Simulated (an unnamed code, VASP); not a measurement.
# WC (Qusongite): VASP beside the unnamed code

Wanted: the spread between two codes on one cell, functional and k mesh. The cell is taken from a series of runs on this material, whose earlier steps may have relaxed, scaled, displaced or heated it; both programs get it as it stands.

Calculated with the unnamed code; plane waves, with VASP 6.6.1 beside it; PBEsol.

## 1. Starting point

The structure is hexagonal, space group P-6m2 (No. 187). The conventional cell has a = 2.898 Å, b = 2.898 Å, c = 2.827 Å, α = 90.00°, β = 90.00°, γ = 120.00°. Nearest to W lie 6 C at 2.19 Å. Nearest to C lie 6 W at 2.19 Å. Farther neighbours are not listed.

## 2. The unnamed code: zone-centre phonons, PBEsol

The unnamed code runs on its default PAW (the set named soft_2) files.

Second derivatives magnify differences that forces hide, and they need a tight electronic threshold.

Contents of input.yaml:

```yaml
crystal:
  lattice:
    - [2.8984900685, 0.0, 0.0]
    - [-1.4492450342, 2.5101660319, 0.0]
    - [0.0, 0.0, 2.827286569]
  atoms:
    - { symbol: W, position: [0.0, 0.0, 0.0] }
    - { symbol: C, position: [0.6666666667, 0.3333333333, 0.5] }
kpoints:
  mp_grid: { grid: [15, 15, 16] }
hamiltonian:
  xc: pbesol
scf:
  occupations: { method: methfessel_paxton, width: 0.15 }
output:
  eigenvalues: true
phonons:
  method: dfpt
  qmesh: [3, 3, 4]
  temperatures: { t_max: 1000, t_step: 50 }
  qpath:
    path:
      - [[0.0, 0.0, 0.0], [0.5, 0.0, 0.0], [0.33333333, 0.33333333, 0.0], [0.0, 0.0, 0.0], [0.0, 0.0, 0.5], [0.5, 0.0, 0.5], [0.33333333, 0.33333333, 0.5], [0.0, 0.0, 0.5]]
      - [[0.5, 0.0, 0.5], [0.5, 0.0, 0.0]]
      - [[0.33333333, 0.33333333, 0.5], [0.33333333, 0.33333333, 0.0]]
    npoints: 10
```

Launch:

```sh
dft run input.yaml --threads 4 --pin off --max-ram 7168MiB --backend cpu --events-out ev --progress --plain --runs-dir out
```

Numbers of over 12 decimals in the logs are rounded to 6 here.

What it wrote:

```text
Warning: phonons: the dynamical matrix that this run interpolates holds no multipole term above the dipole-dipole one, and a site of this crystal is no centre of inversion, so its interpolated transverse optical and acoustic branches and sound speeds can stay off near Gamma, and the density of states and the thermodynamics with them. What a run solves at a wave vector of phonons.qpoints, Gamma apart, where the deck admits one, is free of this, and under fd what a larger phonons.supercell samples
Engine: dft, aarch64-unknown-linux-gnu
Pseudopotentials: kind: paw
Pseudopotential: W, paw, valence charge 14, recommended cutoff 420 eV (normal), W.paw
Pseudopotential: C, paw, valence charge 4, recommended cutoff 420 eV (normal), C.paw
Functional definition: PBEsol
  exchange = pbesol_x
  correlation = pbesol_c
Crystal: 2 atoms, lattice volume = 20.570 Å³
Basis set: ecut = 420 eV, 405 PW (Γ), exchange–correlation on 40×40×40 points (8 copies of the dense FFT grid, shifted against one another)
Bands: 13, of which v1, the nominal top of the filled ones, is band 9 counted from 1 (8 counted from 0)
Symmetry: 12 space group operations
k-points: 243 of 3600 (time reversal used)
Non-local potential: W, projectors of the file, l = 0: 3, l = 1: 2, l = 2: 2, l = 3: 1
Non-local potential: C, projectors of the file, l = 0: 2, l = 1: 2, l = 2: 1
PAW form: soft (Blöchl's): semilocal exchange-correlation on the pseudo side does not see the compensation charge
PAW frozen core: W, regenerated for the run's functional, and the local potential with it (the file was generated under x = pbe(κ = 0.804, μ = 0.219515), c = pbe(β = 0.066725))
PAW frozen core: C, regenerated for the run's functional, and the local potential with it (the file was generated under x = pbe(κ = 0.804, μ = 0.219515), c = pbe(β = 0.066725))
PAW one-centre angular grid: W, 590 points (default); XC on 64 Gauss nodes
PAW one-centre angular grid: C, 110 points (default); XC on 64 Gauss nodes
Initial density: superposition of atomic densities (neutral atoms: chi_scale 0, normalization atom), corrected by the library's trained network
Initial wavefunctions: pseudopotential atomic-orbital guess
Functional: x = pbesol(κ = 0.804, μ = 0.123457), c = pbesol(β = 0.046)
SCF iter   1: F=—  HF=-10503.733716 eV  |F-HF|=—  |Δ(HF+E_count)|=         —  Δρ=1.22e-2  dr2=2.56e-2  ethr=1.77e-3  ⟨swp⟩=5.0  Hψ=15337  notcnv=0
preconditioner: auto → none  [metal: Δε(μ)=0.003 eV  Ē_g=10.161 eV  σ=0.150 eV  W_gap=0.02  n_scr=8 (ndim 8)  ℏωp=25.9 eV  f_vac=0.000  D(μ)=0.31/eV (n_scr^D=0)  sad-step TF]
SCF iter   2: F=—  HF=-10503.732113 eV  |F-HF|=—  |Δ(HF+E_count)|=   1.60e-3  S|Δr|=    0.00e0  Δρ=7.77e-3  dr2=1.21e-2  ethr=1.42e-4  ⟨swp⟩=1.0  Hψ=5103  notcnv=0
SCF iter   3: F=—  HF=-10503.729944 eV  |F-HF|=—  |Δ(HF+E_count)|=   2.17e-3  S|Δr|=    0.00e0  Δρ=8.55e-4  dr2=8.41e-5  ethr=6.73e-5  ⟨swp⟩=2.1  Hψ=4137  notcnv=0
SCF iter   4: F=—  HF=-10503.729912 eV  |F-HF|=—  |Δ(HF+E_count)|=   3.28e-5  S|Δr|=    0.00e0  Δρ=2.26e-4  dr2=4.52e-6  ethr=4.67e-7  ⟨swp⟩=2.1  Hψ=4999  notcnv=0
SCF iter   5: F=—  HF=-10503.729913 eV  |F-HF|=—  |Δ(HF+E_count)|=   1.21e-6  S|Δr|=    0.00e0  Δρ=4.71e-5  dr2=2.51e-7  ethr=2.51e-8  ⟨swp⟩=1.6  Hψ=3875  notcnv=0
SCF iter   6: F=—  HF=-10503.729912 eV  |F-HF|=—  |Δ(HF+E_count)|=   8.08e-7  S|Δr|=    0.00e0  Δρ=7.87e-6  dr2=1.06e-8  ethr=1.39e-9  ⟨swp⟩=2.6  Hψ=4870  notcnv=0
SCF iter   7: F=—  HF=-10503.729912 eV  |F-HF|=—  |Δ(HF+E_count)|=   3.14e-9  S|Δr|=    0.00e0  Δρ=9.23e-7  dr2=2.21e-10  ethr=5.87e-11  ⟨swp⟩=2.9  Hψ=5345  notcnv=0
SCF iter   8: F=-10503.729912 eV  HF=-10503.729912 eV  |F-HF|=1.82e-12  |Δ(HF+E_count)|=  8.55e-11  S|Δr|=    0.00e0  Δρ=8.08e-8  dr2=9.41e-13  ethr=1.00e-12  ⟨swp⟩=4.8  Hψ=15755  notcnv=0
SCF 1 converged in 8 iterations: F = -10503.729912 eV  dr2 = 9.41e-13
  greatest PAW one-centre occupation: 1.000 electrons in one spin orbital (limit 2), on the W atom at site 0 (counted from 0), in its partial waves of l = 0
Initial density: read from a saved state, or passed on in memory by an earlier SCF of this step, an earlier step, the calling program or the single point that the run made first
iter 1 solved again at ethr=6.50e-8 eV; its pass at ethr=3.10e-3 eV (dr2=1.17e-5 eV) is discarded
SCF iter   1: F=—  HF=-10503.729911 eV  |F-HF|=—  |Δ(HF+E_count)|=         —  Δρ=6.57e-7  dr2=8.13e-11  ethr=6.50e-8  ⟨swp⟩=3.1  Hψ=24523  notcnv=0
eigensolver tolerance schedule: the retry pair's looser diagonalisation over-reported the residual by 144072.97 of it (diagonalisation noise at an unbounded share of the residual, at the tolerance the schedule requests for it); recorded, not acted on — ethr = c·dr2/N_el stays at c = 1.0e-1
preconditioner: auto → none  [metal: Δε(μ)=0.041 eV  Ē_g=10.186 eV  σ=0.150 eV  W_gap=0.23  n_scr=8 (ndim 8)  ℏωp=25.9 eV  f_vac=0.000  D(μ)=0.30/eV (n_scr^D=0)]
SCF iter   2: F=—  HF=-10503.729912 eV  |F-HF|=—  |Δ(HF+E_count)|=   8.87e-7  S|Δr|=    0.00e0  Δρ=3.66e-7  dr2=2.50e-11  ethr=1.00e-12  ⟨swp⟩=3.9  Hψ=8066  notcnv=0
SCF iter   3: F=-10503.729912 eV  HF=-10503.729912 eV  |F-HF|=1.82e-12  |Δ(HF+E_count)|=  7.28e-12  S|Δr|=    0.00e0  Δρ=2.29e-7  dr2=9.36e-12  ethr=1.00e-12  ⟨swp⟩=3.5  Hψ=8450  notcnv=0
SCF 2 converged in 3 iterations: F = -10503.729912 eV  dr2 = 9.36e-12
phonons: the bands overlap, so this run is a metal and interpolates without the dipole-dipole term. If the crystal is really an insulator or semiconductor, its LO-TO splitting is missing
NSCF: frozen V_eff on 243 k-points
NSCF: frozen V_eff on 576 k-points
DFPT response loops at q = (0, 0, 0) (fractional): preconditioner auto → Kerker (q_TF=auto, 2.668 Å⁻¹) (partly filled bands, converged f_vac=0.000); β = 1.00, the filter's whole step (`scf.mixing.beta` (0.50) is not read by the response loops under this deck's `scf.mixing.preconditioner`; to damp them name `kerker` or `kerker_dos`, under which they read `scf.mixing.beta`, and type it under 1.00, their step now; both keys bind the ground state too); Broyden in place of MSR1
NSCF: frozen V_eff on 2048 k-points
DFPT response loops at q = (0, 0, 0.25) (fractional): mixed as the last ones told, above
NSCF: frozen V_eff on 1152 k-points
DFPT response loops at q = (0, 0, -0.5) (fractional): mixed as the last ones told, above
NSCF: frozen V_eff on 2160 k-points
DFPT response loops at q = (0, 0.333333, 0) (fractional): mixed as the last ones told, above
NSCF: frozen V_eff on 3840 k-points
DFPT response loops at q = (0, 0.333333, 0.25) (fractional): mixed as the last ones told, above
NSCF: frozen V_eff on 2160 k-points
DFPT response loops at q = (0, 0.333333, -0.5) (fractional): mixed as the last ones told, above
NSCF: frozen V_eff on 2160 k-points
DFPT response loops at q = (0.333333, 0.333333, 0) (fractional): mixed as the last ones told, above
NSCF: frozen V_eff on 3840 k-points
DFPT response loops at q = (0.333333, 0.333333, 0.25) (fractional): mixed as the last ones told, above
NSCF: frozen V_eff on 2160 k-points
DFPT response loops at q = (0.333333, 0.333333, -0.5) (fractional): mixed as the last ones told, above
SCF converged after 8 iterations
Stability not checked: this state was not tested for a lower state beside it, because cold or Methfessel-Paxton smearing, or corrected tetrahedra, fill the levels in a way that the test cannot read (fill_not_monotonic; see scf.lower_state_search)
Free energy (F): -10503.729912 eV
Harris-Foulkes:  -10503.729912 eV  (|F-HF|=1.82e-12)
Internal energy: -10503.729947 eV  (E = F + TS)
E sigma→0 (E₀):  -10503.729921 eV
Entropy (-TS):   0.000035 eV (0.018 meV/atom)
Fermi energy:    20.615786 eV
--- Per-component energies (eV) ---
  E_band       = -57.098337
  E_kinetic    = 542.306179
  E_local      = -660.747755  (includes V_loc(G=0)·N_el)
  E_nonlocal   = 28.158461
  E_hartree    = 233.399565
  E_xc         = -314.676618
  E_vxc        = -300.237611  (∫ρ·V_xc dr)
  E_paw        = -8530.886898  (= ΣΔE_a)
  E_vpaw       = -133.376665  (= ΣTr[D̂ρ^β])
  E_aug_tail   = -0.000064  (compensation charges beyond the density's cutoff)
  E_ewald      = -1801.525710
  E_core_change = 0.242893  (= ΣΔE_core)
  E_smearing   = 0.000035  (= −TS)
  E_closure    = 0.000000  (closes the sum)
  Σ components = -10503.729912   (vs F -10503.729912, Δ=0.00e0)
--- Band table (eV; the first three rows and the last of 243) ---
  k-point 0: bands = [... 5 lower, 16.2651, 17.2675, 17.2675, 20.7657, 23.9090, 23.9090, 26.3370, 26.3370]
  k-point 1: bands = [... 5 lower, 16.2237, 17.3117, 17.3117, 20.7454, 23.5533, 23.5533, 26.5574, 26.5574]
  k-point 2: bands = [... 5 lower, 16.0494, 17.4410, 17.4410, 20.7751, 22.8055, 22.8055, 26.8716, 26.8716]
  k-point 242: bands = [... 5 lower, 13.3312, 15.2127, 19.0663, 19.9881, 25.1049, 27.1532, 28.3520, 29.8422]
--- Phonons (Γ-DFPT): 4 representative perturbations + reference (Σ response iterations 12) ---
  ASR residual: 3.392e-5 → 0.000e0 eV/Å²; symmetrization residual: 1.413e-6 eV/Å²
  ASR residual per site (eV/Å²): 2.99e-5 3.39e-5
  Γ frequencies (cm⁻¹): 0.00 0.00 0.00 590.15 622.14 622.14
--- Phonons (arbitrary-q DFPT): 9 irreducible q on the 3×3×4 mesh ---
  q = [0.0000, 0.0000, 0.0000] (star 1, of the zone-centre solve; hermiticity 1.76e-7, symmetrization 3.32e-11): -0.00 -0.00 0.00 590.15 622.14 622.14
  q = [0.0000, 0.0000, 0.2500] (star 2, 4 solved perturbations in 2912 linear systems a pass and spin channel, the states on 1024 of 3600 k-point pairs; hermiticity 1.86e-7, symmetrization 4.20e-10): 124.47 124.47 209.66 583.25 583.25 711.23
  q = [0.0000, 0.0000, -0.5000] (star 1, 4 solved perturbations in 1638 linear systems a pass and spin channel, the states on 576 of 3600 k-point pairs; hermiticity 2.08e-9, symmetrization 1.71e-9): 178.61 178.61 288.19 549.84 549.84 759.64
  q = [0.0000, 0.3333, 0.0000] (star 6, 6 solved perturbations on 1080 of 3600 k-point pairs; hermiticity 1.84e-7, symmetrization 2.03e-8): 149.29 165.89 239.18 610.03 635.70 688.08
  q = [0.0000, 0.3333, 0.2500] (star 12, 6 solved perturbations on 1920 of 3600 k-point pairs; hermiticity 1.77e-7, symmetrization 9.33e-8): 180.45 205.96 242.76 609.79 638.01 700.61
  q = [0.0000, 0.3333, -0.5000] (star 6, 6 solved perturbations on 1080 of 3600 k-point pairs; hermiticity 1.83e-7, symmetrization 2.02e-8): 206.74 222.40 257.82 615.57 646.34 714.12
  q = [0.3333, 0.3333, 0.0000] (star 2, 4 solved perturbations in 2988 linear systems a pass and spin channel, the states on 1080 of 3600 k-point pairs; hermiticity 3.98e-5, symmetrization 1.14e-5): 200.45 222.39 243.38 615.31 654.19 678.55
  q = [0.3333, 0.3333, 0.2500] (star 4, 4 solved perturbations in 5312 linear systems a pass and spin channel, the states on 1920 of 3600 k-point pairs; hermiticity 1.06e-5, symmetrization 2.78e-6): 222.06 227.44 230.94 655.44 657.98 660.09
  q = [0.3333, 0.3333, -0.5000] (star 2, 4 solved perturbations in 2988 linear systems a pass and spin channel, the states on 1080 of 3600 k-point pairs; hermiticity 2.04e-5, symmetrization 1.02e-5): 219.36 219.69 247.10 662.30 666.21 687.01
  sum rule: each row above includes the acoustic sum rule's correction from the zone centre's row sums; it moved no ω² by more than (0.88 cm⁻¹)²
  mesh force constants: q→R imaginary residual 0.00e0; ASR residual 3.392e-5 → 0.000e0 eV/Å²; symmetrization residual 2.842e-14 eV/Å²
  interpolated dispersion: 93 rows × 6 modes
  density of states and harmonic sums: on the 24×24×24 q-mesh, interpolated from the force constants of a 3×3×4 supercell (no non-analytic term)
  largest difference from the sums on the solved wave vectors: F 1.64e-2 eV, S 2.35e-5 and C_V 7.16e-6 eV/K
  zero-point energy: 0.158912 eV/cell   skipped modes (ω ≤ 0): 3   left out of the sums: 3.62e-5 of the cell's modes: C_V's classical limit lies that fraction below 3 k_B per atom; for a crystal, a wire or a layer, F and S can be off by more, and a phonons.interpolated_qmesh denser along its periods is the remedy for the sampling
```

Elapsed: 11 min, on 4 threads of Arm Neoverse N1, shared host.

(Continued in part 2 of 2.)

[Lines on the potential files, build, host, timing and source positions are cut from VASP's logs without a mark.]

[Logs are printed without paths, hosts, clocks, repeated set-up lines and the standing remarks that a program may print on its own settings, such as how far it seeks lower states.]

[Hosts, paths, dates, database ids (printed as entryN), source tags and the programs' standing remarks are cut or masked in the printed files.]

[VASP runs that did not converge can be left out without a line of their own.]
